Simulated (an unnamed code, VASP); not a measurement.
# HfCo: VASP beside the unnamed code, part 2 of 2

Aim: how closely do two programs agree when they are given the same cell, functional and k mesh? The cell is taken from a series of runs on this material, whose earlier steps may have relaxed, scaled, displaced or heated it; both programs get it as it stands.

VASP 6.6.1 and the unnamed code.

So far: Set-up; VASP: zone-centre phonons, PBEsol.

### 3. The unnamed code: zone-centre phonons, PBEsol

Level of this step: the unnamed code beside VASP: Kohn-Sham DFT, plane waves, PBEsol (unnamed code).

The unnamed code runs on its PAW soft_1 files.

The same cell, functional, mesh and smearing now go to the unnamed code, which takes its cutoff from its data sets.

Input file input.yaml:

```yaml
crystal:
  lattice:
    - [3.0779279258, 0.0, 0.0]
    - [0.0, 3.0779279258, 0.0]
    - [0.0, 0.0, 3.0779279258]
  atoms:
    - { symbol: Hf, position: [0.5, 0.5, 0.5] }
    - { symbol: Co, position: [0.0, 0.0, 0.0] }
kpoints:
  mp_grid: { grid: [16, 16, 16] }
hamiltonian:
  xc: pbesol
  pseudopotentials: { kind: paw, paw: { folder: soft_1 }, xc_functional: pbe }
scf:
  occupations: { method: methfessel_paxton, width: 0.2 }
output:
  eigenvalues: true
phonons:
  method: dfpt
  qmesh: [4, 4, 4]
  temperatures: { t_max: 1000, t_step: 50 }
  qpath:
    path:
      - [[0.0, 0.0, 0.0], [0.0, 0.5, 0.0], [0.5, 0.5, 0.0], [0.0, 0.0, 0.0], [0.5, 0.5, 0.5], [0.0, 0.5, 0.0]]
      - [[0.5, 0.5, 0.5], [0.5, 0.5, 0.0]]
    npoints: 10
```

Command:

```console
dft run input.yaml --threads 4 --pin off --max-ram 10240MiB --backend cpu --events-out ev --progress --plain --runs-dir out
```

Numbers of over 12 decimals in the logs are rounded to 6 here.

What it wrote:

```text
Engine: dft, aarch64-unknown-linux-gnu
Pseudopotentials: kind: paw
Pseudopotential: Hf, paw, valence charge 26, recommended cutoff 420 eV (normal), soft_1/Hf.paw
Pseudopotential: Co, paw, valence charge 17, recommended cutoff 420 eV (normal), soft_1/Co.paw
Functional definition: PBEsol
  exchange = pbesol_x
  correlation = pbesol_c
Crystal: 2 atoms, lattice volume = 29.159 Å³
Basis set: ecut = 420 eV, 587 PW (Γ), exchange–correlation on 48×48×48 points (8 copies of the dense FFT grid, shifted against one another)
Bands: 26, of which v1, the nominal top of the filled ones, is band 22 counted from 1 (21 counted from 0)
Symmetry: 48 space group operations
k-points: 165 of 4096
Non-local potential: Hf, projectors of the file, l = 0: 3, l = 1: 2, l = 2: 2, l = 3: 3
Non-local potential: Co, projectors of the file, l = 0: 3, l = 1: 2, l = 2: 3, l = 3: 1
PAW form: soft (Blöchl's): semilocal exchange-correlation on the pseudo side does not see the compensation charge
PAW frozen core: Hf, regenerated for the run's functional, and the local potential with it (the file was generated under x = pbe(κ = 0.804, μ = 0.219515), c = pbe(β = 0.066725))
PAW frozen core: Co, regenerated for the run's functional, and the local potential with it (the file was generated under x = pbe(κ = 0.804, μ = 0.219515), c = pbe(β = 0.066725))
PAW one-centre angular grid: Hf, 590 points (default); XC on 64 Gauss nodes
PAW one-centre angular grid: Co, 590 points (default); XC on 64 Gauss nodes
Initial density: superposition of atomic densities (chi_scale 0.1, normalization cell, long waves kept (reshape's long-wave potential 0.00 eV rms))
Initial wavefunctions: pseudopotential atomic-orbital guess
Functional: x = pbesol(κ = 0.804, μ = 0.123457), c = pbesol(β = 0.046)
SCF iter   1: F=—  HF=-20693.472795 eV  |F-HF|=—  |Δ(HF+E_count)|=         —  Δρ=2.47e-1  dr2=1.43e1  ethr=3.10e-3  ⟨swp⟩=4.3  Hψ=15053  notcnv=0
preconditioner: auto → Kerker (q_TF=auto, 2.911 Å⁻¹)  [metal: Δε(μ)=0.000 eV  Ē_g=14.375 eV  σ=0.200 eV  W_gap=0.00  n_scr=18 (ndim 8)  ℏωp=39.5 eV  f_vac=0.000  D(μ)=4.52/eV (n_scr^D=80)]
SCF iter   2: F=—  HF=-20692.655439 eV  |F-HF|=—  |Δ(HF+E_count)|=   8.17e-1  S|Δr|=    0.00e0  Δρ=9.13e-2  dr2=2.09e0  ethr=3.10e-3  ⟨swp⟩=2.0  Hψ=6818  notcnv=0
SCF iter   3: F=—  HF=-20692.539371 eV  |F-HF|=—  |Δ(HF+E_count)|=   1.16e-1  S|Δr|=    0.00e0  Δρ=8.12e-3  dr2=1.42e-2  ethr=3.10e-3  ⟨swp⟩=2.0  Hψ=4975  notcnv=0
SCF iter   4: F=—  HF=-20692.543020 eV  |F-HF|=—  |Δ(HF+E_count)|=   3.65e-3  S|Δr|=    0.00e0  Δρ=3.44e-3  dr2=2.96e-3  ethr=3.31e-5  ⟨swp⟩=2.0  Hψ=8113  notcnv=0
SCF iter   5: F=—  HF=-20692.542614 eV  |F-HF|=—  |Δ(HF+E_count)|=   4.06e-4  S|Δr|=    0.00e0  Δρ=2.43e-3  dr2=1.54e-3  ethr=6.89e-6  ⟨swp⟩=2.7  Hψ=7947  notcnv=0  defer=5
SCF iter   6: F=—  HF=-20692.541669 eV  |F-HF|=—  |Δ(HF+E_count)|=   9.46e-4  S|Δr|=    0.00e0  Δρ=5.06e-4  dr2=5.82e-5  ethr=3.57e-6  ⟨swp⟩=2.2  Hψ=7069  notcnv=0
SCF iter   7: F=—  HF=-20692.541674 eV  |F-HF|=—  |Δ(HF+E_count)|=   5.09e-6  S|Δr|=    0.00e0  Δρ=1.45e-4  dr2=9.28e-6  ethr=1.35e-7  ⟨swp⟩=2.1  Hψ=6200  notcnv=0
SCF iter   8: F=—  HF=-20692.541667 eV  |F-HF|=—  |Δ(HF+E_count)|=   6.69e-6  S|Δr|=    0.00e0  Δρ=6.52e-5  dr2=1.66e-6  ethr=2.16e-8  ⟨swp⟩=2.5  Hψ=7146  notcnv=0
SCF iter   9: F=—  HF=-20692.541670 eV  |F-HF|=—  |Δ(HF+E_count)|=   3.20e-6  S|Δr|=    0.00e0  Δρ=8.33e-6  dr2=1.90e-8  ethr=3.85e-9  ⟨swp⟩=2.5  Hψ=6667  notcnv=0
SCF iter  10: F=—  HF=-20692.541670 eV  |F-HF|=—  |Δ(HF+E_count)|=   1.02e-8  S|Δr|=    0.00e0  Δρ=1.50e-6  dr2=3.97e-10  ethr=4.43e-11  ⟨swp⟩=2.4  Hψ=8103  notcnv=0
SCF iter  11: F=—  HF=-20692.541670 eV  |F-HF|=—  |Δ(HF+E_count)|=  3.71e-10  S|Δr|=    0.00e0  Δρ=9.19e-7  dr2=2.60e-10  ethr=1.00e-12  ⟨swp⟩=2.2  Hψ=7232  notcnv=0
SCF iter  12: F=—  HF=-20692.541670 eV  |F-HF|=—  |Δ(HF+E_count)|=  1.24e-10  S|Δr|=    0.00e0  Δρ=2.54e-7  dr2=1.69e-11  ethr=1.00e-12  ⟨swp⟩=2.2  Hψ=6326  notcnv=0
SCF iter  13: F=-20692.541670 eV  HF=-20692.541670 eV  |F-HF|=0.00e0  |Δ(HF+E_count)|=  7.28e-12  S|Δr|=    0.00e0  Δρ=5.82e-8  dr2=4.89e-13  ethr=1.00e-12  ⟨swp⟩=6.2  Hψ=21171  notcnv=0
SCF 1 converged in 13 iterations: F = -20692.541670 eV  dr2 = 4.89e-13
  greatest PAW one-centre occupation: 1.000 electrons in one spin orbital (limit 2), on the Co atom at site 1 (counted from 0), in its partial waves of l = 1
phonons: the bands overlap, so this run is a metal and interpolates without the dipole-dipole term. If the crystal is really an insulator or semiconductor, its LO-TO splitting is missing
NSCF: frozen V_eff on 165 k-points
NSCF: frozen V_eff on 405 k-points
DFPT response loops at q = (0, 0, 0) (fractional): preconditioner auto → Kerker (q_TF=auto, 2.911 Å⁻¹) (partly filled bands, converged f_vac=0.000); β = 1.00, the filter's whole step (`scf.mixing.beta` (0.50) is not read by the response loops under this deck's `scf.mixing.preconditioner`; to damp them name `kerker` or `kerker_dos`, under which they read `scf.mixing.beta`, and type it under 1.00, their step now; both keys bind the ground state too); Broyden in place of MSR1
NSCF: frozen V_eff on 2592 k-points
DFPT response loops at q = (0, 0, 0.25) (fractional): mixed as the last ones told, above
NSCF: frozen V_eff on 1458 k-points
DFPT response loops at q = (0, 0, -0.5) (fractional): mixed as the last ones told, above
NSCF: frozen V_eff on 4608 k-points
DFPT response loops at q = (0, 0.25, 0.25) (fractional): mixed as the last ones told, above
NSCF: frozen V_eff on 2592 k-points
DFPT response loops at q = (0, 0.25, -0.5) (fractional): mixed as the last ones told, above
NSCF: frozen V_eff on 1458 k-points
DFPT response loops at q = (0, -0.5, -0.5) (fractional): mixed as the last ones told, above
NSCF: frozen V_eff on 4352 k-points
DFPT response loops at q = (0.25, 0.25, 0.25) (fractional): mixed as the last ones told, above
NSCF: frozen V_eff on 4608 k-points
DFPT response loops at q = (0.25, 0.25, -0.5) (fractional): mixed as the last ones told, above
NSCF: frozen V_eff on 2592 k-points
DFPT response loops at q = (0.25, -0.5, -0.5) (fractional): mixed as the last ones told, above
NSCF: frozen V_eff on 810 k-points
DFPT response loops at q = (-0.5, -0.5, -0.5) (fractional): mixed as the last ones told, above
SCF converged after 13 iterations
Stability not checked: this state was not tested for a lower state beside it, because cold or Methfessel-Paxton smearing, or corrected tetrahedra, fill the levels in a way that the test cannot read (fill_not_monotonic; see scf.lower_state_search)
Free energy (F): -20692.541670 eV
Harris-Foulkes:  -20692.541670 eV  (|F-HF|=0.00e0)
Internal energy: -20692.542505 eV  (E = F + TS)
E sigma→0 (E₀):  -20692.541879 eV
Entropy (-TS):   0.000835 eV (0.418 meV/atom)
Fermi energy:    21.044140 eV
--- Per-component energies (eV) ---
  E_band       = -133.123027
  E_kinetic    = 708.578888
  E_local      = -8386.253574  (includes V_loc(G=0)·N_el)
  E_nonlocal   = 503.828798
  E_hartree    = 4019.576455
  E_xc         = -358.908253
  E_vxc        = -376.450299  (∫ρ·V_xc dr)
  E_paw        = -9117.882062  (= ΣΔE_a)
  E_vpaw       = -621.979851  (= ΣTr[D̂ρ^β])
  E_aug_tail   = 0.000144  (compensation charges beyond the density's cutoff)
  E_ewald      = -8062.922377
  E_core_change = 1.439476  (= ΣΔE_core)
  E_smearing   = 0.000835  (= −TS)
  E_closure    = -0.000000  (closes the sum)
  Σ components = -20692.541670   (vs F -20692.541670, Δ=0.00e0)
--- Band table (eV; the first three rows and the last of 165) ---
  k-point 0: bands = [... 18 lower, 19.5821, 19.5821, 19.5821, 22.2495, 22.2495, 26.7940, 26.7940, 26.7940]
  k-point 1: bands = [... 18 lower, 19.5784, 19.5784, 19.5961, 22.1990, 22.2707, 26.4015, 26.4015, 26.7745]
  k-point 2: bands = [... 18 lower, 19.5688, 19.5688, 19.6361, 22.0495, 22.3178, 25.6199, 25.6199, 26.7187]
  k-point 164: bands = [... 18 lower, 18.9576, 18.9576, 18.9576, 20.4297, 20.4297, 26.3041, 28.4667, 28.4667]
--- Phonons (Γ-DFPT): 2 representative perturbations + reference (Σ response iterations 6) ---
  ASR residual: 2.552e-5 → 0.000e0 eV/Å²; symmetrization residual: 4.823e-6 eV/Å²
  ASR residual per site (eV/Å²): 2.55e-5 1.61e-6
  Γ frequencies (cm⁻¹): 0.00 0.00 0.00 185.29 185.29 185.29
--- Phonons (arbitrary-q DFPT): 10 irreducible q on the 4×4×4 mesh ---
  q = [0.0000, 0.0000, 0.0000] (star 1, of the zone-centre solve; hermiticity 1.72e-6, symmetrization 6.10e-12): 0.00 0.00 0.00 185.29 185.29 185.29
  q = [0.0000, 0.0000, 0.2500] (star 6, 4 solved perturbations in 4032 linear systems a pass and spin channel, the states on 1296 of 4096 k-point pairs; hermiticity 5.95e-7, symmetrization 7.03e-13): 53.90 53.90 115.69 168.16 173.53 173.53
  q = [0.0000, 0.0000, -0.5000] (star 3, 4 solved perturbations in 2268 linear systems a pass and spin channel, the states on 729 of 4096 k-point pairs; hermiticity 1.33e-13, symmetrization 4.67e-13): 79.93 79.93 146.36 146.36 188.58 188.71
  q = [0.0000, 0.2500, 0.2500] (star 12, 4 solved perturbations in 7056 linear systems a pass and spin channel, the states on 2304 of 4096 k-point pairs; hermiticity 4.34e-7, symmetrization 2.04e-13): 67.86 69.34 137.80 150.79 159.66 173.86
  q = [0.0000, 0.2500, -0.5000] (star 12, 6 solved perturbations on 1296 of 4096 k-point pairs; hermiticity 6.27e-7, symmetrization 4.54e-14): 84.08 91.61 106.19 138.81 174.86 182.95
  q = [0.0000, -0.5000, -0.5000] (star 3, 4 solved perturbations in 2268 linear systems a pass and spin channel, the states on 729 of 4096 k-point pairs; hermiticity 1.58e-7, symmetrization 4.58e-13): 87.49 98.53 98.53 132.57 176.33 176.33
  q = [0.2500, 0.2500, 0.2500] (star 8, 2 solved perturbations on 2176 of 4096 k-point pairs; hermiticity 3.45e-7, symmetrization 3.12e-12): 87.76 87.76 120.70 156.92 161.26 161.26
  q = [0.2500, 0.2500, -0.5000] (star 12, 4 solved perturbations in 7056 linear systems a pass and spin channel, the states on 2304 of 4096 k-point pairs; hermiticity 4.59e-7, symmetrization 1.59e-12): 98.10 105.33 121.01 126.33 168.83 175.80
  q = [0.2500, -0.5000, -0.5000] (star 6, 4 solved perturbations in 4032 linear systems a pass and spin channel, the states on 1296 of 4096 k-point pairs; hermiticity 1.52e-7, symmetrization 2.85e-13): 115.12 124.49 124.49 126.52 172.78 172.78
  q = [-0.5000, -0.5000, -0.5000] (star 1, 2 solved perturbations on 405 of 4096 k-point pairs; hermiticity 1.45e-13, symmetrization 6.84e-12): 134.85 134.85 134.85 167.61 167.61 167.61
  sum rule: each row above includes the acoustic sum rule's correction from the zone centre's row sums; it moved no ω² by more than (0.20 cm⁻¹)²
  mesh force constants: q→R imaginary residual 1.17e-18; ASR residual 2.552e-5 → 0.000e0 eV/Å²; symmetrization residual 8.882e-15 eV/Å²
  interpolated dispersion: 62 rows × 6 modes
  density of states and harmonic sums: on the 20×20×20 q-mesh, interpolated from the force constants of a 4×4×4 supercell (no non-analytic term)
  largest difference from the sums on the solved wave vectors: F 1.28e-2 eV, S 1.68e-5 and C_V 4.01e-6 eV/K
  zero-point energy: 0.048449 eV/cell   skipped modes (ω ≤ 0): 3   left out of the sums: 6.25e-5 of the cell's modes: C_V's classical limit lies that fraction below 3 k_B per atom; for a crystal, a wire or a layer, F and S can be off by more, and a phonons.interpolated_qmesh denser along its periods is the remedy for the sampling
```

Elapsed: 17 min, on 4 threads of Arm Neoverse V2, shared host; peak memory 4.6 GiB.

Reading the cycles: dr2 is the Hartree energy of the density residual (eV), the measure of convergence; HF is the Harris–Foulkes estimate of the energy, which meets the free energy F at convergence.

### 4. Comparison

Known differences besides the potentials themselves: VASP's run holds the zone centre alone; the data sets hold 43 valence electrons in the unnamed code (on its PAW soft_1 files) and 19 in VASP; the cutoff is 420 eV in the unnamed code and 600 eV in VASP; the unnamed code makes its cores anew for this functional, VASP keeps those of its PBE data sets. Total energies have different zeros and are not compared.

The two programs side by side:

| quantity | unnamed code | VASP | difference |
| --- | --- | --- | --- |
| optical mode 1 to 3 (cm⁻¹) | 185.3 | 182.5 | +1.55 % |

Modes are paired by rising frequency, not by their patterns, so a pair may set unlike modes beside each other; they are those without the splitting of longitudinal modes.

### 5. Outcome

| Quantity | Value |
| --- | --- |
| r.m.s. difference of the optical zone-centre modes, each program's sorted by frequency (zone-centre phonons, PBEsol) | 2.8 cm⁻¹ |
| difference in optical mode 1 to 3 (zone-centre phonons, PBEsol) | +1.6 % |

The r.m.s. difference of the optical zone-centre modes, each program's sorted by frequency is 2.8 cm⁻¹ (zone-centre phonons, PBEsol). The data sets hold unlike numbers of valence electrons (43 in the unnamed code and 19 in VASP), so part of the differences may come from the potentials. Among the rows given in per cent, the largest difference of the zone-centre phonons, PBEsol pair is in optical mode 1 to 3, +1.6 %. How closely two codes agree says nothing of how well the functional describes the real material.

[Lines on the potential files, build, host, timing and source positions are cut from VASP's logs without a mark.]

[Logs are printed without paths, hosts, clocks, repeated set-up lines and the standing remarks that a program may print on its own settings, such as how far it seeks lower states.]

[Hosts, paths, dates, database ids (printed as entryN), source tags and the programs' standing remarks are cut or masked in the printed files.]

[VASP runs that did not converge can be left out without a line of their own.]
